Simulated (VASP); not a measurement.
**A slab model of the (1 1 0) face of BiTe**

Aim: model the (1 1 0) face of BiTe by a slab and find how far its highest filled level lies below the vacuum. The start is a cell from a database of measured crystal structures.

Main program and level: VASP 6.6.1; PBE; plane waves and PAW (Bi, Te).

Report form: the programs' logs are mostly left out.

### Step 1. The starting structure

The structure is cubic, space group Fm-3m (No. 225). The conventional cell has a = 6.470 Å, b = 6.470 Å, c = 6.470 Å, α = 90.00°, β = 90.00°, γ = 90.00°. Nearest to Bi lie 6 Te at 3.23 Å. Nearest to Te lie 6 Bi at 3.23 Å. Farther neighbours and most contacts between anions are not listed.

Structure file:

```xyz
2
Lattice="0.0000 3.2350 3.2350 3.2350 0.0000 3.2350 3.2350 3.2350 0.0000" Properties=species:S:1:pos:R:3 pbc="T T T"
Bi    0.0000    0.0000    0.0000
Te    3.2350    3.2350    3.2350
```

### Step 2. The bulk reference

The surface energy counts from the bulk crystal, run with the slab's cutoff and functional on a dense mesh.

The input, INCAR:

```
SYSTEM = BiTe
PREC = Normal
ENCUT = 300
EDIFF = 1E-05
NELM = 120
ISMEAR = 0
SIGMA = 0.05
LREAL = .FALSE.
ALGO = Fast
GGA = PE
NBANDS = 11
LORBIT = 11
LWAVE = .FALSE.
LCHARG = .FALSE.
KPAR = 2
```

The input, POSCAR:

```
BiTe
1.0
    0.0000000000      3.2350000000      3.2350000000
    3.2350000000      0.0000000000      3.2350000000
    3.2350000000      3.2350000000      0.0000000000
Bi Te
1 1
Direct
    0.0000000000      0.0000000000      0.0000000000
    0.5000000000      0.5000000000      0.5000000000
```

The input, KPOINTS:

```
Automatic mesh
0
Gamma
11 11 11
0 0 0
```

PAW data sets: Bi and Te (PBE family, release 64).

Run with:

```bash
$ mpirun -np 2 vasp_std
```

Wall time 5.4 s (2 MPI ranks of Intel Xeon Platinum 8488C (Sapphire Rapids), shared host); peak memory 0.25 GiB.

This run has no spin polarisation. Its electron count is odd, so without a moment it is a metal by construction. The data set Bi keeps the semicore shell frozen, which is cheaper and a little less accurate.

Numbers from this step:

- electronic cycles: 10
- electrons: 11
- free energy (TOTEN): -7.166 eV
- energy at zero smearing: -7.165 eV
- Fermi energy: 6.063 eV
- labelled metallic, from the levels on this mesh: yes

Semilocal functionals make gaps too small and can close small ones, so a metal at this level may be a semiconductor in fact.

Energy at zero smearing: -7.16520 eV.

### Step 3. Surface relaxation

System of this step: BiTe. The cell holds 10 atoms: 5 Bi and 5 Te. Its edges and angles: a = 4.575 Å, b = 6.470 Å, c = 24.150 Å, α = 90.0°, β = 90.0°, γ = 90.0°. It derives from BiTe. The (1 1 0) slab of BiTe, cut from the database cell. Vacuum lies along c.

The free atoms relax, while those held by selective dynamics keep their cut positions.

INCAR, as its differences from that of step 2:

```diff
@@ -10,3 +10,3 @@
 GGA = PE
-NBANDS = 11
+NBANDS = 37
 LORBIT = 11
@@ -15 +15,10 @@
 KPAR = 2
+IBRION = 2
+NSW = 40
+ISIF = 2
+EDIFFG = -0.03
+POTIM = 0.4
+MAXMIX = 40
+IDIPOL = 3
+LDIPOL = .TRUE.
+DIPOL = 0.5 0.5 0.5
```

The input, POSCAR:

```
BiTe
1.0
    4.5749808743      0.0000000000      0.0000000000
    0.0000000000      6.4700000000      0.0000000000
    0.0000000000      0.0000000000     24.1499617486
Bi Te
5 5
Selective dynamics
Direct
    0.5000000000      0.5000000000      0.3105595000  F F F
    0.0000000000      0.0000000000      0.4052797500  F F F
    0.5000000000      0.5000000000      0.5000000000  T T T
    0.0000000000      0.0000000000      0.5947202500  T T T
    0.5000000000      0.5000000000      0.6894405000  T T T
    0.5000000000      0.0000000000      0.3105595000  F F F
    0.0000000000      0.5000000000      0.4052797500  F F F
    0.5000000000      0.0000000000      0.5000000000  T T T
    0.0000000000      0.5000000000      0.5947202500  T T T
    0.5000000000      0.0000000000      0.6894405000  T T T
```

The input, KPOINTS:

```
Automatic mesh
0
Gamma
6 4 1
0 0 0
```

Run with:

```bash
$ mpirun -np 2 vasp_std
```

Elapsed: 6.8 min, on 2 MPI ranks; peak memory 0.64 GiB; 14 min of CPU time.

The run keeps the 4 symmetry operations of its start, so it cannot find a distortion of lower symmetry.

Relaxation path:

| step | energy less that of the first step (eV) | largest force (eV/Å) |
| --- | --- | --- |
| 1 | 0.0000 | 0.8404 |
| 2 | -0.0503 | 0.6784 |
| 3 | -0.1288 | 0.1917 |
| 4 | -0.1323 | 0.1313 |
| 5 | -0.1324 | 0.1439 |
| 6 | -0.1338 | 0.1114 |
| 7 | -0.1361 | 0.0814 |
| 8 | -0.1362 | 0.0943 |
| 9 | -0.1373 | 0.0809 |
| 10 | -0.1399 | 0.0455 |
| 11 | -0.1417 | 0.0440 |
| 12 | -0.1422 | 0.0208 |

The atoms that moved most (Å):

| atom | dx | dy | dz | length |
| --- | --- | --- | --- | --- |
| Te9 | 0.000 | 0.000 | 0.202 | 0.202 |
| Bi4 | 0.000 | 0.000 | 0.176 | 0.176 |
| Te10 | 0.000 | 0.000 | -0.083 | 0.083 |
| Bi5 | 0.000 | 0.000 | 0.078 | 0.078 |
| Bi3 | 0.000 | 0.000 | 0.069 | 0.069 |
| Te8 | 0.000 | 0.000 | 0.008 | 0.008 |

The relaxed structure:

```xyz
10
Lattice="4.5750 0.0000 0.0000 0.0000 6.4700 0.0000 0.0000 0.0000 24.1500" Properties=species:S:1:pos:R:3
Bi    2.2875    3.2350    7.5000
Bi    0.0000    0.0000    9.7875
Bi    2.2875    3.2350   12.1445
Bi    0.0000    0.0000   14.5386
Bi    2.2875    3.2350   16.7284
Te    2.2875    0.0000    7.5000
Te    0.0000    3.2350    9.7875
Te    2.2875    0.0000   12.0828
Te    0.0000    3.2350   14.5642
Te    2.2875    0.0000   16.5671
```

Numbers from this step:

| Quantity | Value |
| --- | --- |
| electronic cycles | 95 |
| electrons | 55 |
| free energy (TOTEN) | -34.78 eV |
| energy at zero smearing | -34.78 eV |
| Fermi energy | 0.6238 eV |
| dipole moment | 0, 0, -0.02614 e·Å |

The run ended after 12 ionic steps, 0.142 eV below its first step, once the forces on the free atoms met EDIFFG = -0.03.

Only the dipole across the slab is computed (IDIPOL = 3); zeros along the plane are no results.

VASP counts the dipole in electrons times Å, so a positive number points the physical dipole along −c.

### Step 4. Potential and states of the slab

A static run writes the electrostatic potential without exchange and correlation (LVHAR), which is flat in the vacuum and gives the level to count from. The dipole correction cancels the field that unlike faces would set up across the vacuum.

The input, INCAR:

```
SYSTEM = BiTe
PREC = Normal
ENCUT = 300
EDIFF = 1E-06
NELM = 120
ISMEAR = 0
SIGMA = 0.05
LREAL = .FALSE.
ALGO = Fast
GGA = PE
NBANDS = 51
LORBIT = 11
LWAVE = .FALSE.
LCHARG = .TRUE.
IDIPOL = 3
LDIPOL = .TRUE.
DIPOL = 0.5 0.5 0.502
LVHAR = .TRUE.
LVACPOTAV = .TRUE.
LELF = .TRUE.
NEDOS = 1500
```

The input, POSCAR:

```
BiTe
1.0
    4.5749808743      0.0000000000      0.0000000000
    0.0000000000      6.4700000000      0.0000000000
    0.0000000000      0.0000000000     24.1499617486
Bi Te
5 5
Direct
    0.5000000000      0.5000000000      0.3105595000
    0.0000000000      0.0000000000      0.4052797500
    0.5000000000      0.5000000000      0.5028766435
    0.0000000000      0.0000000000      0.6020138307
    0.5000000000      0.5000000000      0.6926889584
    0.5000000000      0.0000000000      0.3105595000
    0.0000000000      0.5000000000      0.4052797500
    0.5000000000      0.0000000000      0.5003253020
    0.0000000000      0.5000000000      0.6030748546
    0.5000000000      0.0000000000      0.6860073857
```

KPOINTS is that of step 3.

Run with:

```bash
$ mpirun -np 2 vasp_std
```

Elapsed: 2.4 min, on 2 MPI ranks; peak memory 0.48 GiB; 4.8 min of CPU time.

Numbers from this step:

```
electronic cycles                          : 25
Fermi energy                               : 0.626 eV
DOS at the Fermi level                     : 8.321 states/eV/cell
dipole moment                              : 0, 0, -0.02515 e·Å
vacuum levels                              : 4.767, 4.921 eV
work functions of the upper and lower face : 4.141, 4.295 eV
```

The density of states has structure finer than the step of the table below, so its rows give means over 1 eV, whole bins alone (the curve runs from -12 to 7.86 eV). Peaks (eV: height): total -3.0: 14.9, -1.9: 16.5, -0.1: 16.3, 5.2: 15.4; Bi s -10.8: 7.80, -10.7: 4.51, -10.3: 4.58, -10.2: 4.57; Bi p -0.3: 5.12, -0.1: 7.61, 0.1: 5.94, 1.9: 5.29; Bi d 5.0: 1.13, 5.2: 1.42, 5.4: 1.22, 5.7: 1.48; Te s -11.5: 3.09, -11.4: 5.05, -11.1: 4.65, -10.2: 2.83.

The density of states by energy, zero at the Fermi level; means over each step; values in states/eV/cell:

| energy (eV) | total | Bi s | Bi p | Bi d | Te s | Te p |
| --- | --- | --- | --- | --- | --- | --- |
| -11 | 6.65 | 2.80 | 0.0753 | 0.0130 | 2.18 | 0.0522 |
| -10 | 5.10 | 2.48 | 0.0591 | 0.00791 | 1.55 | 0.0494 |
| -9 | 1.71 | 0.799 | 0.0194 | 0.00119 | 0.614 | 0.0147 |
| -8 | 0.0850 | 0.0419 | 2.5e-4 | 0 | 0.0332 | 1.9e-4 |
| -7 | 0 | 0 | 0 | 0 | 0 | 0 |
| -6 | 2.3e-4 | 0 | 5.7e-5 | 0 | 0 | 5.1e-5 |
| -5 | 2.27 | 0.0103 | 0.551 | 0.00696 | 0.00810 | 0.502 |
| -4 | 7.15 | 0.0654 | 1.69 | 0.0437 | 0.0432 | 1.76 |
| -3 | 9.64 | 0.127 | 2.12 | 0.0847 | 0.0662 | 2.74 |
| -2 | 9.57 | 0.264 | 1.27 | 0.157 | 0.0676 | 3.32 |
| -1 | 1.96 | 0.0669 | 0.328 | 0.0353 | 0.0225 | 0.601 |
| 0 | 7.99 | 0.0654 | 3.69 | 0.0542 | 0.231 | 0.733 |
| 1 | 6.17 | 0.0709 | 2.41 | 0.0843 | 0.117 | 0.960 |
| 2 | 8.31 | 0.0854 | 3.11 | 0.113 | 0.1000 | 1.77 |
| 3 | 5.78 | 0.0384 | 1.77 | 0.159 | 0.0375 | 1.29 |
| 4 | 7.11 | 0.0140 | 0.915 | 0.467 | 0.0172 | 0.651 |
| 5 | 9.11 | 0.0282 | 0.486 | 0.676 | 0.0251 | 0.295 |
| 6 | 8.12 | 0.0266 | 0.397 | 0.617 | 0.0208 | 0.200 |
| 7 | 0.777 | 0.00441 | 0.0191 | 0.0414 | 0.00293 | 0.0219 |

The planar average of the electrostatic potential oscillates, so the rows of the table below give means over windows of 2.35 Å about each position, cut where the curve ends. Its maxima inside the range that stand out by 2 % of the span (Å: eV): 8.6: -0.0261, 11.0: 0.132, 13.3: 0.615, 15.5: -1.63. Its minima: 7.5: -11.2, 9.8: -11.6, 12.1: -11.3, 14.5: -11.7, 16.7: -11.4.

Zero at the Fermi level. Table of planar average of the electrostatic potential by height; means over each step:

| height (Å) | planar average of the electrostatic potential (eV) |
| --- | --- |
| 1.18 | 4.29 |
| 3.53 | 4.29 |
| 5.88 | 2.05 |
| 8.23 | -5.89 |
| 10.58 | -5.93 |
| 12.93 | -5.26 |
| 15.28 | -7.31 |
| 17.63 | -2.07 |
| 19.98 | 4.11 |
| 22.33 | 4.14 |

Density of states in the PAW spheres, an atom over height of the layer and energy from the Fermi level.

Values in states/eV, 22 rows by 7 columns, each cell a mean:
```
0.48 0.40 0.31 0.59 0.26 0.22 0.67
0.90 0.36 0.68 0.39 0.25 0.26 1.34
0.45 0.19 0.49 0.33 0.12 0.12 0.74
0.09 0.03 0.09 0.10 0.03 0.00 0.16
0.23 0.03 0.12 0.02 0.00 0.10 0.02
0.67 0.26 0.52 0.20 0.15 0.68 0.17
0.58 0.57 0.55 0.39 0.58 0.87 0.28
0.42 0.55 0.29 0.45 0.66 0.62 0.34
0.50 0.52 0.40 0.41 0.66 0.58 0.46
0.49 0.59 0.56 0.46 0.61 0.61 0.54
0.34 0.58 0.39 0.60 0.70 0.43 0.40
0.32 0.51 0.46 0.51 0.48 0.44 0.38
0.09 0.30 0.28 0.44 0.38 0.21 0.18
0.07 0.22 0.22 0.29 0.24 0.14 0.13
0.04 0.11 0.10 0.14 0.12 0.07 0.07
0.00 0.02 0.02 0.04 0.04 0.01 0.02
0.00 0.00 0.00 0.00 0.00 0.00 0.00
0.00 0.00 0.00 0.00 0.00 0.00 0.00
0.00 0.00 0.00 0.00 0.00 0.00 0.00
0.00 0.00 0.00 0.00 0.00 0.00 0.00
0.00 0.00 0.00 0.00 0.00 0.00 0.00
0.00 0.00 0.00 0.00 0.00 0.00 0.00
```
Columns: height of the layer (Å) from 7.5 to 16.7 (not evenly spaced); rows upwards: energy from the Fermi level (eV) from -7.9 to 0.5.

Force by atom:

| atom | x (eV/Å) | y (eV/Å) | z (eV/Å) | size |
| --- | --- | --- | --- | --- |
| Bi1 | 0.000 | 0.000 | 0.311 | 0.311 |
| Bi2 | 0.000 | 0.000 | -0.624 | 0.624 |
| Bi3 | 0.000 | 0.000 | -0.008 | 0.008 |
| Bi4 | 0.000 | 0.000 | -0.013 | 0.013 |
| Bi5 | 0.000 | 0.000 | 0.004 | 0.004 |
| Te6 | 0.000 | 0.000 | 0.602 | 0.602 |
| Te7 | 0.000 | 0.000 | -0.273 | 0.273 |
| Te8 | 0.000 | 0.000 | -0.005 | 0.005 |
| Te9 | 0.000 | 0.000 | -0.012 | 0.012 |
| Te10 | 0.000 | 0.000 | 0.020 | 0.020 |

Electrostatic potential energy in the cb plane at fractional x = 0.500, with atoms of Bi and Te within 0.2 Å of it. With pseudopotentials it is smooth inside the atoms' cores, unlike the true potential.

Values in eV, 9 rows by 16 columns, each cell a mean:
```
  5   5   5   5   5   5  -9 -59 -23   3   2 -34 -55  -3   4  -6
  5   5   5   5   5   5   2  -8   0   4   4  -2  -7   3   4   2
  5   5   5   5   5   5   2  -4   1   4   4   0  -4   3   4   3
  5   5   5   5   5   4  -8 -43 -18   3   3 -22 -42  -5   4  -2
  5   5   5   5   5   4 -16 -59 -29   3   2 -35 -58 -11   4  -6
  5   5   5   5   5   4  -4 -32 -11   4   3 -15 -30  -2   4   0
  5   5   5   5   5   5   3   0   2   4   4   2   0   3   4   3
  5   5   5   5   5   5   0 -21  -4   4   4  -8 -18   2   4   1
  5   5   5   5   5   5 -14 -64 -29   3   2 -40 -62  -5   3  -9
```
Columns run along c (16.0 Å, from fractional 0.00 to 0.66 of the cell; values clipped at the 3rd and 97th percentile), rows up along b (6.5 Å). Atoms in or near the plane, at fractional coordinates: Bi at (0.31, 0.50), Bi at (0.50, 0.50), Te at (0.31, 0.00), Te at (0.50, 0.00).

Valence density in the cb plane at fractional x = 0.500, with atoms of Bi and Te within 0.2 Å of it. It is the smooth field of the valence electrons, not physical close to the nuclei.

Ten even steps from '0' (-0.31 e/Å³) to '9' (0.50 e/Å³), each cell a mean:
```
33333333333333344698338965444589626986444579
33333333333333344689999754444569999975444468
33333333333333334568987654444456898754444456
33333333333333334456665544444445666544444445
33333333333333334455665544444445666544444444
33333333333333334456776544444456777654444445
33333333333333344577777654444457777765444456
33333333333333344676446764444567645775444457
33333333333333344676436765444567534775444457
33333333333333344577667754444467756775444456
33333333333333344567777654444456777764444445
33333333333333334456666544444445666554444445
33333333333333334455665544444445566544444444
33333333333333334456776544444456777654444445
33333333333333344579998754444468999865444457
33333333333333344699779865444579868975444569
33333333333333344797118975444589504986444579
```
Columns run along c (16.0 Å, from fractional 0.00 to 0.66 of the cell), rows up along b (6.5 Å). Atoms in or near the plane, at fractional coordinates: Bi at (0.31, 0.50), Bi at (0.50, 0.50), Te at (0.31, 0.00), Te at (0.50, 0.00).

ELF in the cb plane at fractional x = 0.500, with atoms of Bi and Te within 0.2 Å of it. It is the smooth field of the valence electrons, not physical close to the nuclei.

Values, 9 rows by 16 columns, each cell a mean:
```
0.00 0.00 0.00 0.00 0.04 0.39 0.84 0.77 0.77 0.30 0.29 0.80 0.77 0.70 0.12 0.61
0.00 0.06 0.01 0.00 0.01 0.12 0.52 0.73 0.56 0.12 0.11 0.57 0.71 0.39 0.05 0.32
0.00 0.00 0.00 0.00 0.01 0.07 0.32 0.56 0.37 0.07 0.06 0.39 0.57 0.27 0.03 0.16
0.00 0.01 0.00 0.00 0.04 0.31 0.78 0.89 0.74 0.19 0.16 0.76 0.88 0.61 0.08 0.38
0.00 0.00 0.00 0.00 0.06 0.44 0.88 0.92 0.83 0.25 0.21 0.83 0.91 0.71 0.11 0.46
0.00 0.00 0.00 0.00 0.03 0.22 0.65 0.82 0.64 0.15 0.12 0.66 0.83 0.51 0.06 0.30
0.00 0.00 0.00 0.00 0.01 0.05 0.28 0.52 0.35 0.06 0.05 0.35 0.52 0.22 0.03 0.16
0.00 0.00 0.00 0.00 0.01 0.21 0.68 0.81 0.68 0.18 0.17 0.69 0.80 0.52 0.07 0.43
0.00 0.07 0.00 0.00 0.05 0.44 0.86 0.71 0.77 0.33 0.32 0.80 0.71 0.73 0.14 0.65
```
Columns run along c (16.0 Å, from fractional 0.00 to 0.66 of the cell), rows up along b (6.5 Å). Atoms in or near the plane, at fractional coordinates: Bi at (0.31, 0.50), Bi at (0.50, 0.50), Te at (0.31, 0.00), Te at (0.50, 0.00).

The density of states holds every band computed, so its fall toward the upper end of the range is no gap.

The map of layer states is cut here 0.5 eV above the Fermi level, so it leaves out the states above that.

The vacuum level lies 4.14 eV above the Fermi level at the upper face; the two faces differ by 0.15 eV, the step that the slab's dipole of -0.025 e·Å makes.

VASP counts the dipole in electrons times Å, so a positive number points the physical dipole along −c.

The program found no field-free point at its default tolerance, but its printed level agrees with the flat part of the planar average.

On this mesh the fine structure of the density of states is sampling noise, and high empty states may be cut by the number of bands.

### Step 5. The slab in a field, field -0.1

A field across the slab, with the atoms held, gives the electronic response: the dipole changes linearly with the field, and the energy has a linear term from the slab's own dipole and a quadratic one from its polarisability.

The input, INCAR:

```
SYSTEM = BiTe
PREC = Normal
ENCUT = 300
EDIFF = 1E-06
NELM = 120
ISMEAR = 0
SIGMA = 0.05
LREAL = .FALSE.
ALGO = Fast
GGA = PE
NBANDS = 37
LORBIT = 11
LWAVE = .FALSE.
LCHARG = .FALSE.
KPAR = 2
IDIPOL = 3
LDIPOL = .TRUE.
DIPOL = 0.5 0.5 0.502
EFIELD = -0.1
LVHAR = .TRUE.
```

POSCAR is that of step 4.

KPOINTS is that of step 4.

Run with:

```bash
$ mpirun -np 2 vasp_std
```

The job ended after 1.8 min (2 MPI ranks; peak memory 0.59 GiB).

This step gave:

```
electronic cycles       : 27
free energy (TOTEN)     : -34.80 eV
energy at zero smearing : -34.79 eV
Fermi energy            : 0.627 eV
dipole moment           : 0, 0, -0.2252 e·Å
```

The planar average of the electrostatic potential oscillates, so the rows of the table below give means over windows of 2.35 Å about each position, cut where the curve ends. Its maxima inside the range that stand out by 2 % of the span (Å: eV): 4.8: 4.13, 8.6: -0.0248, 11.0: 0.133, 13.3: 0.613, 15.5: -1.63. Its minima: 0.4: 3.74, 7.5: -11.2, 9.8: -11.6, 12.1: -11.3, 14.5: -11.7, 16.7: -11.4.

Zero at the Fermi level. The planar average of the electrostatic potential by height; means over each step:

| height (Å) | planar average of the electrostatic potential (eV) |
| --- | --- |
| 1.18 | 3.85 |
| 3.53 | 4.04 |
| 5.88 | 2.00 |
| 8.23 | -5.89 |
| 10.58 | -5.93 |
| 12.93 | -5.26 |
| 15.28 | -7.31 |
| 17.63 | -2.06 |
| 19.98 | 4.29 |
| 22.33 | 4.55 |

(Continued in part 2 of 2.)

[Lines on the potential files, build, host, timing and source positions are cut from VASP's logs without a mark.]

[Logs are printed without paths, hosts, clocks, repeated set-up lines and the standing remarks that a program may print on its own settings, such as how far it seeks lower states.]

[Hosts, paths, dates, database ids (printed as entryN), source tags and the programs' standing remarks are cut or masked in the printed files.]

[In band tables of VASP the shares of atoms and orbitals are scaled to a sum of 1 inside the atoms' spheres.]

[Runs that stopped without an error message from VASP are left out.]
